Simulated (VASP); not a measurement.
# LiVO2 (R-3m) in VASP: a series of runs

One crystal, LiVO2, is run at these levels: PBEsol+U; tasks: single point.

Everything below comes from runs of VASP 6.6.1. Logs are shortened: lines on timing, memory, paths and dates and some standing lists are left out, and cuts for length are marked.

### Step 1. The crystal as given

It takes space group R-3m (No. 166, trigonal). The conventional cell has a = 2.837 Å, b = 2.837 Å, c = 14.773 Å, α = 90.00°, β = 90.00°, γ = 120.00°. Li (site symmetry -3m) has 6 O at 2.12 Å as nearest neighbours. Around V (site symmetry -3m) lie 6 O at 1.98 Å. O (site symmetry 3m) is surrounded by 3 V at 1.98 Å and 3 Li at 2.12 Å.

### Step 2. Single point, PBEsol+U, collinear spin, typed start

The input, INCAR:

```
PREC = Accurate
ENCUT = 520
EDIFF = 1E-7
ISMEAR = 0
SIGMA = 0.05
LREAL = False
LASPH = True
NELM = 150
ALGO = Fast
ISIF = 2
LWAVE = False
LCHARG = False
ISPIN = 2
MAGMOM = 0 2 0 0
LORBIT = 11
LMAXMIX = 4
LDAU = True
LDAUTYPE = 2
LDAUL = -1 2 -1
LDAUU = 0 4 0
LDAUJ = 0 0 0
LDAUPRINT = 1
GGA = PS
NBANDS = 26
```

The input, KPOINTS:

```
regular mesh
0
Gamma
  8 8 8
```

The input, POSCAR:

```
LiVO2
1.0
    1.4186515200      0.8190588400      4.9244706700
   -1.4186515200      0.8190588400      4.9244706700
    0.0000000000     -1.6381176700      4.9244706700
Li V O
1 1 2
Direct
    0.0000000000      0.0000000000      0.0000000000
    0.5000000000      0.5000000000      0.5000000000
    0.2418000000      0.2418000000      0.2418000000
    0.7582000000      0.7582000000      0.7582000000
```

Potentials or basis: VASP PAW PBE potentials, release 64 (Li_sv, V_sv, O).

Started as:

```bash
$ cat potpaw_PBE.64/Li_sv/POTCAR potpaw_PBE.64/V_sv/POTCAR potpaw_PBE.64/O/POTCAR > POTCAR
$ mpirun -np 1 vasp_std > vasp.out
```

OUTCAR:

```text
PREC = Accurate
   ENCUT = 520
   EDIFF = 1E-7
   ISMEAR = 0
   LREAL = False
   LASPH = True
   NELM = 150
   ISIF = 2
   ISPIN = 2
   LORBIT = 11
   GGA = PS

 ion  position               nearest neighbor table
   1  0.000  0.000  0.000-   4 2.12   3 2.12   4 2.12   4 2.12   3 2.12   3 2.12
   2  0.500  0.500  0.500-   3 1.98   4 1.98   3 1.98   3 1.98   4 1.98   4 1.98
   3  0.242  0.242  0.242-   2 1.98   2 1.98   2 1.98   1 2.12   1 2.12   1 2.12
   4  0.758  0.758  0.758-   2 1.98   2 1.98   2 1.98   1 2.12   1 2.12   1 2.12

  LATTYP: Found a trigonal (rhomboedric) cell.
 ALAT       =     5.1897823556
 COS(alpha) =     0.8505543905

  Lattice vectors:

 A1 = (   1.4186515200,   0.8190588400,   4.9244706700)
 A2 = (  -1.4186515200,   0.8190588400,   4.9244706700)
 A3 = (   0.0000000000,  -1.6381176700,   4.9244706700)

Analysis of symmetry for initial positions (statically):
=====================================================================
 Subroutine PRICEL returns:
 Original cell was already a primitive cell.

 Routine SETGRP: Setting up the symmetry group for a
 trigonal (rhombohedral) supercell.

 Subroutine GETGRP returns: Found 12 space group operations
 (whereof 12 operations were pure point group operations)
 out of a pool of 12 trial point group operations.

The static configuration has the point symmetry D_3d.

Analysis of symmetry for dynamics (positions and initial velocities):
=====================================================================
 Subroutine PRICEL returns:
 Original cell was already a primitive cell.

 Routine SETGRP: Setting up the symmetry group for a
 trigonal (rhombohedral) supercell.

 Subroutine GETGRP returns: Found 12 space group operations
 (whereof 12 operations were pure point group operations)
 out of a pool of 12 trial point group operations.

The dynamic configuration has the point symmetry D_3d.

Analysis of structural, dynamic, and magnetic symmetry:
=====================================================================
 Subroutine PRICEL returns:
 Original cell was already a primitive cell.

 Routine SETGRP: Setting up the symmetry group for a
 trigonal (rhombohedral) supercell.

 Subroutine GETGRP returns: Found 12 space group operations
 (whereof 12 operations were pure point group operations)
 out of a pool of 12 trial point group operations.

The overall configuration has the point symmetry D_3d.

 Subroutine INISYM returns: Found 12 space group operations
 (whereof 12 operations are pure point group operations),
 and found     1 'primitive' translations

----------------------------------------------------------------------------------------

                                     Primitive cell

  volume of cell :      34.3322

  direct lattice vectors                    reciprocal lattice vectors
     1.418651520  0.819058840  4.924470670     0.352447372  0.203485585  0.067689170
    -1.418651520  0.819058840  4.924470670    -0.352447372  0.203485585  0.067689170
     0.000000000 -1.638117670  4.924470670     0.000000000 -0.406971170  0.067689170

  length of vectors
     5.189782356  5.189782356  5.189782354     0.412561943  0.412561943  0.412561944

  position of ions in fractional coordinates (direct lattice)
     0.000000000  0.000000000  0.000000000
     0.500000000  0.500000000  0.500000000
     0.241800000  0.241800000  0.241800000
     0.758200000  0.758200000  0.758200000

  ion indices of the primitive-cell ions
   primitive index   ion index
                 1           1
                 2           2
                 3           3
[... 80 lines left out ...]
   ISYM   =      2    0-nonsym 1-usesym 2-fastsym
   POTIM  = 0.5000    time-step for ionic-motion
   TEBEG  =    0.0;   TEEND  =   0.0 temperature during run
   PSTRESS=    0.0 pullay stress
   NELECT =      28.0000    total number of electrons
   NUPDOWN=      -1.0000    fix difference up-down
   EMIN   =  10.00;   EMAX   =-10.00  energy-range for DOS
   EFERMI =   0.00;   METHOD = LEGACY
   ISMEAR =     0;   SIGMA  =   0.05  broadening in eV -4-tet -1-fermi 0-gaus
   EFERMI_NEDOS =   21; number of points for ismear=-14 and -15
   IALGO  =     68    algorithm
   IMIX   =      4    mixing-type and parameters
     AMIX     =   0.40;   BMIX     =  1.00
     AMIX_MAG =   1.60;   BMIX_MAG =  1.00
  volume/ion in A,a.u.               =       8.58        57.92
  Fermi-wavevector in a.u.,A,eV,Ry     =   1.529538  2.890408 31.830650  2.339487
  Thomas-Fermi vector in A             =   2.637145
   LORBIT       =     11    0 simple, 1 ext, 2 COOP (PROOUT), +10 PAW based schemes
 LDA+U is selected, type is set to LDAUTYPE =  2
   angular momentum for each species LDAUL =    -1    2   -1
   U (eV)           for each species LDAUU =   0.0  4.0  0.0
   J (eV)           for each species LDAUJ =   0.0  0.0  0.0
   GGA     = PS    functional components
   LHFCALC =     F    Hartree Fock is set to
   AEXX    =    0.0000 exact exchange contribution
   IVDW    =     0    specifies the selected vdW correction
   LEPSILON=     F    determine dielectric tensor
   LRPA    =     F    only Hartree local field effects (RPA)
 spin polarized calculation
 RMM-DIIS sequential band-by-band and
 Gauss-broadening in eV      SIGMA  =   0.05
  energy-cutoff  :      520.00
  volume of cell :       34.33
 maximum number of plane-waves:       938
   NGX = 19   NGY = 19   NGZ = 19

atom =   2  type =  2  l = 2

 onsite density matrix

spin component  1

  0.6389 -0.0000  0.0000 -0.3233  0.0000
 -0.0000  0.5338 -0.0000 -0.0000 -0.3233
  0.0000 -0.0000  0.1179  0.0000 -0.0000
 -0.3233 -0.0000  0.0000  0.5338  0.0000
  0.0000 -0.3233 -0.0000  0.0000  0.6389

spin component  2

  0.1161 -0.0000  0.0000  0.0759  0.0000
 -0.0000  0.1586 -0.0000  0.0000  0.0759
  0.0000 -0.0000  0.0658  0.0000 -0.0000
  0.0759  0.0000  0.0000  0.1586  0.0000
  0.0000  0.0759 -0.0000  0.0000  0.1161

 occupancies and eigenvectors

  o =  0.0586  v =  0.0000  0.0000  0.0000  0.0000  0.0000  0.7969  0.0000 -0.0000 -0.6041 -0.0000      0.0000  0.0000  0.0000  0.0000  0.0000  0.0000  0.0000  0.0000  0.0000  0.0000
  o =  0.0586  v =  0.0000  0.0000  0.0000  0.0000  0.0000 -0.0000  0.6041 -0.0000  0.0000 -0.7969      0.0000  0.0000  0.0000  0.0000  0.0000  0.0000  0.0000  0.0000  0.0000  0.0000
  o =  0.0658  v =  0.0000  0.0000  0.0000  0.0000  0.0000 -0.0000 -0.0000 -1.0000  0.0000  0.0000      0.0000  0.0000  0.0000  0.0000  0.0000  0.0000  0.0000  0.0000  0.0000  0.0000
  o =  0.1179  v =  0.0000 -0.0000 -1.0000  0.0000 -0.0000  0.0000  0.0000  0.0000  0.0000  0.0000      0.0000  0.0000  0.0000  0.0000  0.0000  0.0000  0.0000  0.0000  0.0000  0.0000
  o =  0.2161  v =  0.0000  0.0000  0.0000  0.0000  0.0000 -0.0000  0.7969 -0.0000 -0.0000  0.6041      0.0000  0.0000  0.0000  0.0000  0.0000  0.0000  0.0000  0.0000  0.0000  0.0000
  o =  0.2161  v =  0.0000  0.0000  0.0000  0.0000  0.0000 -0.6041 -0.0000  0.0000 -0.7969 -0.0000      0.0000  0.0000  0.0000  0.0000  0.0000  0.0000  0.0000  0.0000  0.0000  0.0000
  o =  0.2588  v =  0.0000 -0.7617  0.0000  0.0000 -0.6479  0.0000  0.0000  0.0000  0.0000  0.0000      0.0000  0.0000  0.0000  0.0000  0.0000  0.0000  0.0000  0.0000  0.0000  0.0000
  o =  0.2588  v =  0.6479  0.0000 -0.0000  0.7617 -0.0000  0.0000  0.0000  0.0000  0.0000  0.0000      0.0000  0.0000  0.0000  0.0000  0.0000  0.0000  0.0000  0.0000  0.0000  0.0000
  o =  0.9139  v = -0.7617  0.0000 -0.0000  0.6479 -0.0000  0.0000  0.0000  0.0000  0.0000  0.0000      0.0000  0.0000  0.0000  0.0000  0.0000  0.0000  0.0000  0.0000  0.0000  0.0000
  o =  0.9139  v =  0.0000 -0.6479  0.0000  0.0000  0.7617  0.0000  0.0000  0.0000  0.0000  0.0000      0.0000  0.0000  0.0000  0.0000  0.0000  0.0000  0.0000  0.0000  0.0000  0.0000

 number of electron      27.9999998 magnetization       1.9999974

 Free energy of the ion-electron system (eV)
  ---------------------------------------------------
  ext. energy  EPLUGINS =         0.00000000
  ---------------------------------------------------
  free energy    TOTEN  =       -28.25782576 eV

  energy without entropy =      -28.25782576  energy(sigma->0) =      -28.25782576

 E-fermi :   7.1305     XC(G=0): -11.9516

 val. band max:        6.7289364040   @ k =  -0.3750   0.3750   0.0000
 cond. band min:       8.7099336797   @ k =   0.5000   0.5000  -0.0000
 fundamental gap:      1.9809972757
 Fermi energy:         7.1305040942

 spin component 1

 k-point     1 :       0.0000    0.0000    0.0000
  band No.  band energies     occupation
      1     -57.9830      1.00000
      2     -37.4272      1.00000
      3     -32.2346      1.00000
      4     -31.6373      1.00000
      5     -31.6373      1.00000
      6     -12.9057      1.00000
[... 1385 lines left out ...]
     25      24.0834      0.00000
     26      25.8398      0.00000

 [... further k-points ...]

------------------------ aborting loop because EDIFF is reached ----------------------------------------

  FORCE on cell =-STRESS in cart. coord.  units (eV):
  Direction    XX          YY          ZZ          XY          YZ          ZX
  --------------------------------------------------------------------------------------
  -------------------------------------------------------------------------------------
  Total        5.0174213      5.0174213      1.8446413     -0.0000000      0.0000000      0.0000000
  in kB      234.1474955    234.1474954     86.0836915     -0.0000000      0.0000001      0.0000000
  external PRESSURE =     184.7928941 kB  Pullay stress =       0.0000000 kB

 VOLUME and BASIS-vectors are now :
 -----------------------------------------------------------------------------
  energy-cutoff  :      520.00
  volume of cell :       34.33
      direct lattice vectors                 reciprocal lattice vectors
     1.418651520  0.819058840  4.924470670     0.352447372  0.203485585  0.067689170
    -1.418651520  0.819058840  4.924470670    -0.352447372  0.203485585  0.067689170
     0.000000000 -1.638117670  4.924470670     0.000000000 -0.406971170  0.067689170

 POSITION                                       TOTAL-FORCE (eV/Angst)
 -----------------------------------------------------------------------------------
      0.00000      0.00000      0.00000         0.000000     -0.000000      0.000000
      0.00000      0.00000      7.38671        -0.000000     -0.000000      0.000000
      0.00000      0.00000      3.57221         0.000000      0.000000      1.256261
      0.00000      0.00000     11.20120         0.000000     -0.000000     -1.256261
 -----------------------------------------------------------------------------------
    total drift:                               -0.000000      0.000000     -0.000000

  FREE ENERGIE OF THE ION-ELECTRON SYSTEM (eV)
  ---------------------------------------------------
  free  energy   TOTEN  =       -28.2578257623 eV

  energy  without entropy=      -28.2578257623  energy(sigma->0) =      -28.25782576

 total charge

# of ion       s       p       d       tot
------------------------------------------
    1        2.017   0.056   0.000   2.073
    2        2.265   6.311   3.044  11.621
    3        1.550   3.538   0.000   5.088
    4        1.550   3.538   0.000   5.088
--------------------------------------------------
tot          7.383  13.443   3.044  23.870

 magnetization (x)

# of ion       s       p       d       tot
------------------------------------------
    1        0.000  -0.001   0.000  -0.001
    2        0.016   0.015   1.842   1.873
    3       -0.001   0.012   0.000   0.010
    4       -0.001   0.012   0.000   0.010
--------------------------------------------------
tot          0.014   0.038   1.842   1.893
```

Run time: 7.6 min. Hardware: 1 thread of Intel Xeon Platinum 8488C (Sapphire Rapids), shared host; peak memory 0.34 GiB.

Results:

| Quantity | Value |
| --- | --- |
| Free energy | -28.2578 eV |
| Largest force | 1.256 eV/Å |
| Band gap on the k mesh | 1.98 eV, indirect (least direct gap 1.99 eV) |
| Net moment | 2.00 μB per cell |
| Site moments | Li -0.00; V +1.87; O +0.01 μB |
| Valence electrons inside the program's atomic spheres | Li 2.07; V 11.62; O 5.09 |

Forces on the atoms (eV/Å):
```
Li   0.000  0.000  0.000
V    0.000  0.000  0.000
O    0.000  0.000  1.256
O    0.000  0.000 -1.256
```

Eigenvalues of the final occupation matrices:
| site | spin | trace | eigenvalues |
| --- | --- | --- | --- |
| site 2 d | 1 | 2.46 | 0.12 0.26 0.26 0.91 0.91 |
| site 2 d | 2 | 0.62 | 0.06 0.06 0.07 0.22 0.22 |

Caveat: the cutoff is under 1.25 times the usual one of these potentials, so pressure, stress and relaxed cells hold a basis-set (Pulay) error; the PAW data sets were made with another functional, which shifts forces and pressure a little. A k mesh can miss the band edges.

### Step 3. Single point, PBEsol+U, collinear spin, twin_end start

The input, INCAR:

```
SYSTEM = LiVO2
ALGO = Normal
EDIFF = 1E-7
ENCUT = 520
GGA = PS
ISIF = 2
ISMEAR = 0
ISPIN = 2
LASPH = .True.
LCHARG = .True.
LDAU = .True.
LDAUJ = 0 0 0
LDAUL = -1 2 -1
LDAUPRINT = 1
LDAUTYPE = 2
LDAUU = 0 4 0
LELF = .True.
LMAXMIX = 4
LORBIT = 11
LREAL = .False.
LVHAR = .True.
LWAVE = .False.
MAGMOM = 0 1.66 0.02 0.02
NBANDS = 26
NELM = 150
PREC = Accurate
SIGMA = 0.05
```

The input, KPOINTS:

```
k-points
0
Gamma
  8 8 8
  0 0 0
```

POSCAR is that of step 2.

Potentials or basis: VASP PAW PBE potentials, release 64 (Li_sv, V_sv, O).

Started as:

```bash
$ cat potpaw_PBE.64/Li_sv/POTCAR potpaw_PBE.64/V_sv/POTCAR potpaw_PBE.64/O/POTCAR > POTCAR
$ mpirun -np 1 vasp_std > vasp.out
```

Wall time 5.7 min (1 thread of Intel Xeon Platinum 8488C (Sapphire Rapids), shared host); peak memory 0.33 GiB.

Results (log left out):

| Quantity | Value |
| --- | --- |
| Free energy | -28.2578 eV |
| Largest force | 1.256 eV/Å |
| Band gap on the k mesh | 1.98 eV, indirect (least direct gap 1.99 eV) |
| Net moment | 2.00 μB per cell |
| Site moments | Li -0.00; V +1.87; O +0.01 μB |
| Valence electrons inside the program's atomic spheres | Li 2.07; V 11.62; O 5.09 |

Forces in eV/Å, atoms in the order of the input:
```
Li   0.000  0.000  0.000
V    0.000  0.000  0.000
O    0.000  0.000  1.256
O    0.000  0.000 -1.256
```

Levels at points of the mesh, in eV from the valence-band top:
Spin up:
| k point | band 12 | band 13 | band 14 | band 15 | band 16 | band 17 | band 18 | band 19 |
| --- | --- | --- | --- | --- | --- | --- | --- | --- |
| (0.00, 0.00, 0.00) | -2.09 | -2.09 | -1.50 | -1.50 | 2.14 | 4.48 | 4.48 | 5.23 |
| (0.50, 0.00, 0.00) | -3.55 | -3.01 | -0.94 | -0.02 | 2.50 | 4.56 | 4.57 | 8.97 |
| (0.50, 0.50, 0.00) | -3.57 | -3.25 | -1.29 | -0.01 | 2.48 | 4.75 | 5.07 | 6.56 |
| (0.50, 0.50, 0.50) | -2.16 | -2.16 | -1.48 | -1.48 | 2.25 | 4.47 | 4.47 | 6.47 |
Spin down:
```csv
k point,band 10,band 11,band 12,band 13,band 14,band 15,band 16,band 17
"(0.00, 0.00, 0.00)",-4.10,-2.61,-2.03,-2.03,3.34,3.84,3.84,5.52
"(0.50, 0.00, 0.00)",-4.91,-4.19,-3.45,-2.89,2.35,4.90,5.41,5.61
"(0.50, 0.50, 0.00)",-4.00,-3.85,-3.50,-3.14,1.98,4.91,5.48,6.01
"(0.50, 0.50, 0.50)",-4.06,-4.06,-2.09,-2.09,3.39,3.83,3.83,5.51
```

Eigenvalues of the final occupation matrices:
| site | spin | trace | eigenvalues |
| --- | --- | --- | --- |
| site 2 d | 1 | 2.46 | 0.12 0.26 0.26 0.91 0.91 |
| site 2 d | 2 | 0.62 | 0.06 0.06 0.07 0.22 0.22 |

Caveat: the cutoff is under 1.25 times the usual one of these potentials, so pressure, stress and relaxed cells hold a basis-set (Pulay) error; the PAW data sets were made with another functional, which shifts forces and pressure a little. A k mesh can miss the band edges.
